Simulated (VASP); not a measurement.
# KHCO3 (P1) in VASP: a series of runs

The runs below take KHCO3 through single point, with PBE+D3(BJ).

Program: VASP 6.6.1. These are calculated values, not measurements. Logs are shortened: lines on timing, memory, paths and dates and some standing lists are left out, and cuts for length are marked.

### Step 1. The crystal as given

The typed cell holds 24 atoms: a = 6.858 Å, b = 6.959 Å, c = 6.600 Å, α = 90.41°, β = 76.53°, γ = 62.83°.

### Step 2. Single point, PBE+D3(BJ)

INCAR reads:

```
SYSTEM = KHCO3
PREC = Accurate ; ENCUT = 520
EDIFF = 1E-7 ; ISMEAR = -1
SIGMA = 0.05 ; LREAL = Auto
LASPH = .True. ; NELM = 100
ALGO = Fast ; ISIF = 2
LWAVE = .False. ; LCHARG = .True.
GGA = PE ; IVDW = 12
LELF = .True. ; LVHAR = .True.
NBANDS = 82
```

KPOINTS reads:

```
regular mesh
0
Gamma
  2 2 2
  0 0 0
```

POSCAR reads:

```
KHCO3
1.0
   -1.7114030000      3.1646620000      5.8379880000
    3.0653300000     -2.2259290000      5.8379880000
    3.8084690000      5.3905910000      0.0000000000
K H C O
4 4 4 12
Direct
    0.3890706899      0.2804236633      0.4255425679
    0.0797291322      0.2110045931      0.0819883178
    0.8895497704      0.8025400386      0.9546954666
    0.6103088935      0.7360453641      0.5573532397
    0.3617125745      0.5647196142      0.9035609874
    0.1233754759      0.9253419932      0.5640761648
    0.8205612600      0.1172275810      0.4921058255
    0.6144539392      0.4382203726      0.1107500836
    0.5300865509      0.2502507845      0.8630214598
    0.9786845011      0.2503005533      0.6089769396
    0.0180754555      0.7389833120      0.3771611828
    0.4809981097      0.7542733571      0.1246918009
    0.3794647853      0.4343772438      0.8077806529
    0.1301323506      0.0658769595      0.6454232068
    0.6719690338      0.2654429650     -0.0308681687
    0.8423515591      0.2453519442      0.5058773775
    0.0892141682      0.5613695603      0.2362887661
    0.4707204485      0.9046677846      0.2236035235
    0.8271437125      0.9091394042      0.3813773832
    0.6303666640      0.5499886227      0.1967758632
    0.1483604368      0.7074652347      0.5072090882
    0.3566146891      0.7488003957      1.0216155447
    0.5009871956      0.0844199686      0.8294188366
    0.9707221214      0.4206990326      0.6803036562
```

Potentials or basis: VASP PAW PBE potentials, release 64 (K_sv, H, C, O).

Started as:

```
$ cat potpaw_PBE.64/K_sv/POTCAR potpaw_PBE.64/H/POTCAR potpaw_PBE.64/C/POTCAR potpaw_PBE.64/O/POTCAR > POTCAR
$ mpirun -np 1 vasp_std > vasp.out
```

OUTCAR:

```text
SYSTEM = KHCO3
   PREC = Accurate
   ENCUT = 520
   EDIFF = 1E-7
   ISMEAR = -1
   LREAL = Auto
   LASPH = .True.
   NELM = 100
   ISIF = 2
   GGA = PE
   IVDW = 12
 IVDW          = 12

 ion  position               nearest neighbor table
   1  0.389  0.280  0.426-  21 2.63  17 2.68  24 2.68  18 2.68  13 2.71  19 2.88  10 2.90   4 3.58
                             2 3.61
   2  0.080  0.211  0.082-  17 2.67  23 2.70  20 2.81  16 2.84  22 2.86   1 3.61   3 3.79
   3  0.890  0.803  0.955-  17 2.70  18 2.77  19 2.79  23 2.81  15 2.86  12 2.94   4 3.73   2 3.79

   4  0.610  0.736  0.557-  19 2.42  20 2.65  18 2.67  23 2.70  24 2.75  11 2.78   1 3.58   3 3.73

   5  0.362  0.565  0.904-  13 1.05
   6  0.123  0.925  0.564-  14 1.14
   7  0.821  0.117  0.492-  16 0.98
   8  0.614  0.438  0.111-  20 1.02  15 1.36
   9  0.530  0.250  0.863-  23 1.28  13 1.35  15 1.36
  10  0.979  0.250  0.609-  24 1.25  16 1.29  14 1.30   1 2.90
  11  0.018  0.739  0.377-  19 1.30  21 1.33  17 1.36   4 2.78
  12  0.481  0.754  0.125-  18 1.20  22 1.22  20 1.48   3 2.94
  13  0.379  0.434  0.808-   5 1.05   9 1.35   1 2.71
  14  0.130  0.066  0.645-   6 1.14  10 1.30
  15  0.672  0.265  0.969-   8 1.36   9 1.36   3 2.86
  16  0.842  0.245  0.506-   7 0.98  10 1.29   2 2.84
  17  0.089  0.561  0.236-  11 1.36   2 2.67   1 2.68   3 2.70
  18  0.471  0.905  0.224-  12 1.20   4 2.67   1 2.68   3 2.77
  19  0.827  0.909  0.381-  11 1.30   4 2.42   3 2.79   1 2.88
  20  0.630  0.550  0.197-   8 1.02  12 1.48   4 2.65   2 2.81
  21  0.148  0.707  0.507-  11 1.33   1 2.63
  22  0.357  0.749  0.022-  12 1.22   2 2.86
  23  0.501  0.084  0.829-   9 1.28   2 2.70   4 2.70   3 2.81
  24  0.971  0.421  0.680-  10 1.25   1 2.68   4 2.75

  LATTYP: Found a triclinic cell.
 ALAT       =    18.0485707545
 B/A-ratio  =     0.3799501476
 C/A-ratio  =     0.8292125229
 COS(alpha) =     0.0069046420
 COS(beta)  =     0.5107079487
 COS(gamma) =     0.8507969919

  Lattice vectors:

 A1 = (  -4.1659450000,  -1.2871960000,  17.5139640000)
 A2 = (  -1.7114030000,   3.1646620000,   5.8379880000)
 A3 = (  -4.5516080000, -13.0071110000,   5.8379880000)

Analysis of symmetry for initial positions (statically):
=====================================================================
 Subroutine PRICEL returns:
 Original cell was already a primitive cell.

 Routine SETGRP: Setting up the symmetry group for a
 triclinic supercell.

 Subroutine GETGRP returns: Found  1 space group operations
 (whereof  1 operations were pure point group operations)
 out of a pool of  2 trial point group operations.
[... 148 lines left out ...]
   ISIF   =      2    stress and relaxation
   ISYM   =      2    0-nonsym 1-usesym 2-fastsym
   POTIM  = 0.5000    time-step for ionic-motion
   TEBEG  =    0.0;   TEEND  =   0.0 temperature during run
   PSTRESS=    0.0 pullay stress
   NELECT =     128.0000    total number of electrons
   NUPDOWN=      -1.0000    fix difference up-down
   EMIN   =  10.00;   EMAX   =-10.00  energy-range for DOS
   EFERMI =   0.00;   METHOD = LEGACY
   ISMEAR =    -1;   SIGMA  =   0.05  broadening in eV -4-tet -1-fermi 0-gaus
   EFERMI_NEDOS =   21; number of points for ismear=-14 and -15
   IALGO  =     68    algorithm
   IMIX   =      4    mixing-type and parameters
     AMIX     =   0.40;   BMIX     =  1.00
     AMIX_MAG =   1.60;   BMIX_MAG =  1.00
  volume/ion in A,a.u.               =      11.26        75.97
  Fermi-wavevector in a.u.,A,eV,Ry     =   1.276228  2.411720 22.160582  1.628757
  Thomas-Fermi vector in A             =   2.408895
   LORBIT       =      0    0 simple, 1 ext, 2 COOP (PROOUT), +10 PAW based schemes
   GGA     = PE    functional components
   LHFCALC =     F    Hartree Fock is set to
   AEXX    =    0.0000 exact exchange contribution
   IVDW    =    12    specifies the selected vdW correction
   LEPSILON=     F    determine dielectric tensor
   LRPA    =     F    only Hartree local field effects (RPA)
 non-spin polarized calculation
 RMM-DIIS sequential band-by-band and
  energy-cutoff  :      520.00
  volume of cell :      270.18
 maximum number of plane-waves:      7294
 NGX is ok and might be reduce to    54
   NGX = 25   NGY = 25   NGZ = 25

 number of electron     128.0000007 magnetization

 Free energy of the ion-electron system (eV)
  ---------------------------------------------------
  ext. energy  EPLUGINS =         0.00000000
  ---------------------------------------------------
  free energy    TOTEN  =      -147.32328149 eV

  energy without entropy =     -147.32328149  energy(sigma->0) =     -147.32328149

 E-fermi :   1.8969     XC(G=0):  -9.2968

 val. band max:        0.6549249614   @ k =   0.5000   0.5000   0.0000
 cond. band min:       4.8278837327   @ k =   0.0000  -0.0000   0.5000
 fundamental gap:      4.1729587713
 Fermi energy:         1.8968644660

 k-point     1 :       0.0000    0.0000    0.0000
  band No.  band energies     occupation
      1     -27.6316      2.00000
      2     -27.5452      2.00000
      3     -27.3727      2.00000
      4     -27.2449      2.00000
      5     -23.2919      2.00000
      6     -21.9993      2.00000
[... 621 lines left out ...]
     75       8.8698      0.00000
     76       9.1385      0.00000
 [bands above 76 left out]

------------------------ aborting loop because EDIFF is reached ----------------------------------------

 Edisp (eV)   -2.73003

 E8    (eV) :    -1.0121

  FORCE on cell =-STRESS in cart. coord.  units (eV):
  Direction    XX          YY          ZZ          XY          YZ          ZX
  --------------------------------------------------------------------------------------
  -------------------------------------------------------------------------------------
  Total       5.75537     3.74929    10.16983     0.05524    -0.82425     1.43120
  in kB      34.12980    22.23358    60.30789     0.32758    -4.88787     8.48710
  external pressure =       38.89 kB  Pullay stress =        0.00 kB

 VOLUME and BASIS-vectors are now :
 -----------------------------------------------------------------------------
  energy-cutoff  :      520.00
  volume of cell :      270.18
      direct lattice vectors                 reciprocal lattice vectors
    -1.711403000  3.164662000  5.837988000    -0.116479496  0.082293119  0.092536458
     3.065330000 -2.225929000  5.837988000     0.116479496 -0.082293119  0.078755432
     3.808469000  5.390591000  0.000000000     0.116479496  0.103215297 -0.021805144

 POSITION                                       TOTAL-FORCE (eV/Angst)
 -----------------------------------------------------------------------------------
      1.81440      2.90100      3.90850        -0.207689      0.087943      0.426828
      0.82260      0.22460      1.69730        -0.090229     -0.346076      0.101022
      4.57360      6.17510      9.87840        -0.283864      0.090985      0.089865
      3.33440      3.29750      7.86000         0.334090      0.230210     -1.125235
      4.55320      4.75840      5.40850        -0.540299      0.094016      0.160977
      4.77360      1.37140      6.12240         0.195332      1.093466      0.194962
[... 16 lines left out ...]
      2.56020      5.86860      3.41760        -0.186191      0.428389      2.158040
      2.21920      5.80280      8.12310         0.061678     -0.770283     -0.388131
 -----------------------------------------------------------------------------------
    total drift:                               -0.005335      0.001000     -0.001959

  FREE ENERGIE OF THE ION-ELECTRON SYSTEM (eV)
  ---------------------------------------------------
  free  energy   TOTEN  =      -150.0533148316 eV

  energy  without entropy=     -150.0533148316  energy(sigma->0) =     -150.05331483
```

OSZICAR:

```text
N       E                     dE             d eps       ncg     rms          rms(c)
DAV:   1     0.101496817123E+04    0.10150E+04   -0.67614E+04  1312   0.150E+03
DAV:   2    -0.779083278599E+02   -0.10929E+04   -0.10562E+04  1632   0.403E+02
DAV:   3    -0.157994012739E+03   -0.80086E+02   -0.79525E+02  1712   0.108E+02
[... 20 lines left out ...]
RMM:  24    -0.147323280897E+03   -0.63213E-06   -0.50371E-06  2353   0.542E-03    0.375E-04
RMM:  25    -0.147323281228E+03   -0.33026E-06   -0.28706E-06  2178   0.395E-03    0.562E-04
RMM:  26    -0.147323281341E+03   -0.11385E-06   -0.15334E-06  1914   0.293E-03    0.115E-03
RMM:  27    -0.147323281455E+03   -0.11397E-06   -0.97718E-07  1552   0.219E-03    0.123E-03
RMM:  28    -0.147323281495E+03   -0.39292E-07   -0.41382E-07  1258   0.163E-03
   1 F= -.15005331E+03 E0= -.15005331E+03  d E =-.253129E-10
```

It took 7.4 min on 1 thread of Intel Xeon Platinum 8488C (Sapphire Rapids), shared host; peak memory 0.41 GiB.

What came out:

* Free energy: -150.0533 eV
* Pressure: 3.9 GPa
* Largest force: 5.667 eV/Å
* Band gap on the k mesh: 4.17 eV, indirect (least direct gap 4.21 eV)
* Dispersion energy per atom: -0.114 eV

Forces on the atoms (eV/Å):
```
K   -0.208  0.088  0.427
K   -0.090 -0.346  0.101
K   -0.284  0.091  0.090
K    0.334  0.230 -1.125
H   -0.540  0.094  0.161
H    0.195  1.093  0.195
H   -1.636  0.585 -1.666
H   -0.355  0.183  0.211
C    1.111  1.648 -0.506
C    1.644  1.768  1.193
C   -3.900  0.898 -1.827
C   -0.954  4.935 -2.618
O    0.375  0.358  0.670
O   -1.970  0.657 -1.486
O   -2.005 -2.182 -3.396
O    1.244 -2.631  1.034
O    2.583  0.045  0.956
O    3.291 -0.754  3.733
O    0.178  0.624  1.746
O    0.498 -1.964  0.588
O    1.705 -2.031  0.985
O   -1.093 -3.048 -1.236
O   -0.186  0.428  2.158
O    0.062 -0.770 -0.388
```

Stress tensor (GPa, compression positive):
```
 3.41  0.03  0.85
 0.03  2.22 -0.49
 0.85 -0.49  6.03
```

Caveat: the k mesh is coarse (spacing up to 0.53 Å⁻¹), so the values aren't converged; the standard files for N, O and F lose accuracy on very short bonds; forces of over 1 eV/Å show positions far from the minimum, so gaps and moduli don't describe the material at rest. A k mesh can miss the band edges.

[end of part 1 of 2]
